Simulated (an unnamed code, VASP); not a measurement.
# VSe2: VASP beside the unnamed code, part 2 of 2

Aim: how closely do two programs agree when they are given the same cell, functional and k mesh? The cell is taken from a series of runs on this material, whose earlier steps may have relaxed, scaled, displaced or heated it; both programs get it as it stands.

VASP 6.6.1 and the unnamed code.

So far: Set-up; the unnamed code: single point, PBE; VASP: single point, PBE.

### 3. VASP: single point, PBE (continued)

Level of this step: VASP Kohn-Sham DFT of a periodic cell, PBE, VASP PAW PBE potentials, recommended, spin-polarised from a ferromagnetic start (one magnetic atom a cell); plane waves and PAW (Se, V_sv) (VASP).

Numbers of over 12 decimals in the logs are rounded to 6 here.

From OUTCAR (step 3):

```text
 ion  position               nearest neighbor table
   1  0.000  0.000  0.588-   3 2.48   3 2.48   3 2.50
   2  0.000  0.000  0.412-   3 2.48   3 2.48   3 2.50
   3  0.333  0.333  0.500-   2 2.48   2 2.48   1 2.48   1 2.48   2 2.50   1 2.50

The overall configuration has the point symmetry C_1h.

----------------------------------------------------------------------------------------

  volume of cell :     172.3715

  direct lattice vectors                    reciprocal lattice vectors
     3.273743855  0.000000000  0.000000000     0.305460673 -0.172830646  0.000000000
     1.636871928  2.893005453  0.000000000     0.000000000  0.345661291  0.000000000
     0.000000000  0.000000000 18.200000000     0.000000000  0.000000000  0.054945055

 Following reciprocal coordinates:
            Coordinates               Weight
  0.000000  0.000000  0.000000      1.000000
  0.111111 -0.000000  0.000000      4.000000
  0.222222  0.000000  0.000000      4.000000
  0.333333 -0.000000  0.000000      4.000000
  0.444444  0.000000  0.000000      4.000000
  0.000000  0.111111  0.000000      2.000000
  0.222222  0.111111  0.000000      2.000000
  0.333333  0.111111  0.000000      4.000000
  0.444444  0.111111  0.000000      4.000000
 -0.444444  0.111111  0.000000      4.000000
 -0.333333  0.111111  0.000000      4.000000
 -0.222222  0.111111  0.000000      4.000000
 -0.111111  0.111111  0.000000      4.000000
[...]
band No.  band energies     occupation
      1     -65.5258      1.00000
      2     -39.4484      1.00000
      3     -39.4078      1.00000
      4     -39.3522      1.00000
      5     -14.1091      1.00000
      6     -13.5756      1.00000
      7      -6.4966      1.00000
      8      -5.9599      1.00000
      9      -4.9602      1.00000
     10      -4.6100      1.00000
     11      -4.4861      1.00000
     12      -2.9987      1.00000
     13      -1.0895      0.00000
     14       0.2723      0.00000
     15       0.6825      0.00000
     16       0.7976      0.00000
     17       1.7666      0.00000
     18       4.1677      0.00000
     19       5.8833      0.00000
     20       6.5524      0.00000
     21       7.0344      0.00000
     22       8.1137      0.00000
     23       8.1400      0.00000
     24       8.8070      0.00000

 k-point    18 :      -0.2222    0.2222    0.0000
  band No.  band energies     occupation
      1     -65.5275      1.00000
      2     -39.4464      1.00000
      3     -39.3876      1.00000
      4     -39.3560      1.00000
      5     -14.4962      1.00000
      6     -13.8665      1.00000
      7      -6.1532      1.00000
      8      -5.4156      1.00000
      9      -5.1700      1.00000
     10      -4.2124      1.00000
     11      -3.9257      1.00000
     12      -2.8265      1.00000
     13      -1.2800      0.00000
     14       0.2924      0.00000
     15       0.4509      0.00000
     16       0.6687      0.00000
     17       1.6702      0.00000
     18       4.9150      0.00000
     19       5.6474      0.00000
     20       5.7344      0.00000
     21       6.6051      0.00000
     22       7.1538      0.00000
     23       7.6541      0.00000
     24       8.5252      0.00000

 k-point    19 :      -0.1111    0.2222    0.0000
  band No.  band energies     occupation
      1     -65.5300      1.00000
      2     -39.4347      1.00000
      3     -39.3674      1.00000
      4     -39.3614      1.00000
      5     -14.9897      1.00000
      6     -14.2358      1.00000
      7      -5.8197      1.00000
      8      -5.3670      1.00000
      9      -4.7424      1.00000
     10      -3.6266      1.00000
     11      -2.9170      1.00000
     12      -2.6716      1.00000
     13      -1.3828      0.00000
     14       0.2477      0.00000
     15       0.5240      0.00000
     16       0.5602      0.00000
     17       1.6270      0.00000
     18       4.4258      0.00000
     19       4.8628      0.00000
     20       5.6165      0.00000
     21       6.0800      0.00000
     22       7.0549      0.00000
     23       7.2064      0.00000
     24       7.6583      0.00000

 k-point    20 :       0.0000    0.3333    0.0000
  band No.  band energies     occupation
      1     -65.5292      1.00000
      2     -39.4495      1.00000
      3     -39.3638      1.00000
      4     -39.3594      1.00000
      5     -14.7975      1.00000
      6     -14.0995      1.00000
      7      -6.1936      1.00000
      8      -5.4581      1.00000
      9      -5.3245      1.00000
     10      -3.2806      1.00000
     11      -3.0159      1.00000
     12      -2.3982      1.00000
     13      -1.6214      0.00000
     14       0.3624      0.00000
     15       0.4391      0.00000
     16       0.9695      0.00000
     17       1.7288      0.00000
     18       4.4710      0.00000
     19       5.1941      0.00000
     20       5.2987      0.00000
     21       5.9154      0.00000
     22       6.3360      0.00000
     23       6.6240      0.00000
     24       7.2992      0.00000

 [... further k-points ...]

------------------------ aborting loop because EDIFF is reached ----------------------------------------

  FORCE on cell =-STRESS in cart. coord.  units (eV):
  Direction    XX          YY          ZZ          XY          YZ          ZX
  --------------------------------------------------------------------------------------
  augment    65.62946    65.41358    65.75866    -0.00004    -0.00003     0.00000
  -------------------------------------------------------------------------------------
  Total        1.2670947      0.4474697      0.5028592      0.0000000      0.0001833      0.0000000
  in kB       11.7775325      4.1591911      4.6740320      0.0000000      0.0017042      0.0000000
  external PRESSURE =       6.8702519 kB  Pullay stress =       0.0000000 kB

 VOLUME and BASIS-vectors are now :
 -----------------------------------------------------------------------------
  energy-cutoff  :      520.00
  volume of cell :      172.37
      direct lattice vectors                 reciprocal lattice vectors
     3.273743855  0.000000000  0.000000000     0.305460673 -0.172830646  0.000000000
     1.636871928  2.893005453  0.000000000     0.000000000  0.345661291  0.000000000
     0.000000000  0.000000000 18.200000000     0.000000000  0.000000000  0.054945055

 POSITION                                       TOTAL-FORCE (eV/Angst)
 -----------------------------------------------------------------------------------
      0.00000      0.00000     10.69789        -0.000000     -0.043552      0.157468
      0.00000      0.00000      7.50211         0.000000     -0.043678     -0.160982
      1.63687      0.96434      9.09980         0.000000      0.087230      0.003514
 -----------------------------------------------------------------------------------
    total drift:                               -0.000002      0.000287      0.000007

  FREE ENERGIE OF THE ION-ELECTRON SYSTEM (eV)
  ---------------------------------------------------
  free  energy   TOTEN  =       -18.1215430322 eV

  energy  without entropy=      -18.1215430321  energy(sigma->0) =      -18.12154303

 total charge
# of ion       s       p       d       tot
------------------------------------------
    1        1.480   2.332   0.048   3.859
    2        1.480   2.332   0.048   3.859
    3        2.234   6.208   3.057  11.500
--------------------------------------------------
tot          5.193  10.872   3.153  19.218

 magnetization (x)
# of ion       s       p       d       tot
------------------------------------------
    1       -0.001  -0.060   0.006  -0.056
    2       -0.001  -0.060   0.006  -0.056
    3        0.012   0.012   0.955   0.979
--------------------------------------------------
tot          0.009  -0.108   0.967   0.867

[... 4 further parts left out ...]
```

### 4. Differences

Known differences besides the potentials themselves: the data sets hold 45 valence electrons in the unnamed code (on its default PAW (the set named soft_2) files) and 25 in VASP; the cutoff is 420 eV in the unnamed code and 520 eV in VASP; site moments are counted in spheres of each program's own size. Total energies have different zeros and are not compared.

The two programs side by side:

```csv
quantity,unnamed code,VASP,difference
total moment (μB),1.00,1.00,0.00
moment on V3 (μB),0.90,0.98,-0.08
moment on Se1 (μB),-0.05,-0.06,+0.01
moment on Se2 (μB),-0.05,-0.06,+0.01
```

Where the cell holds vacuum, a pressure given here is an average over it and none of the material.

### 5. Outcome

| Item | Value |
| --- | --- |
| difference in total moment (single point, PBE) | 0 μB |

**Reading.** The difference in total moment is 0 μB (single point, PBE). The data sets hold unlike numbers of valence electrons (45 in the unnamed code and 25 in VASP), so part of the differences may come from the potentials. Such differences can come from data sets, numerical settings and the points named under the comparisons, not from the functional's error against experiment.

Wall times of the underlying runs (PBE, spin-polarised, VSe2, 3 atoms, k-mesh 9×9×1), on shared hosts:

| program | run | cutoff | dense mesh | hardware | wall time |
| --- | --- | --- | --- | --- | --- |
| VASP | SCF | 520 eV | – | 1 MPI rank of an x86-64 processor (model not recorded) | not given |
| unnamed code | SCF and optical response | 420 eV | 16×16×1 | 4 threads of Intel Xeon Platinum 8559C (Emerald Rapids) | 72 s |

[Lines on the potential files, build, host, timing and source positions are cut from VASP's logs without a mark.]

[Logs are printed without paths, hosts, clocks, repeated set-up lines and the standing remarks that a program may print on its own settings, such as how far it seeks lower states.]

[Hosts, paths, dates, database ids (printed as entryN), source tags and the programs' standing remarks are cut or masked in the printed files.]

[VASP runs that did not converge can be left out without a line of their own.]
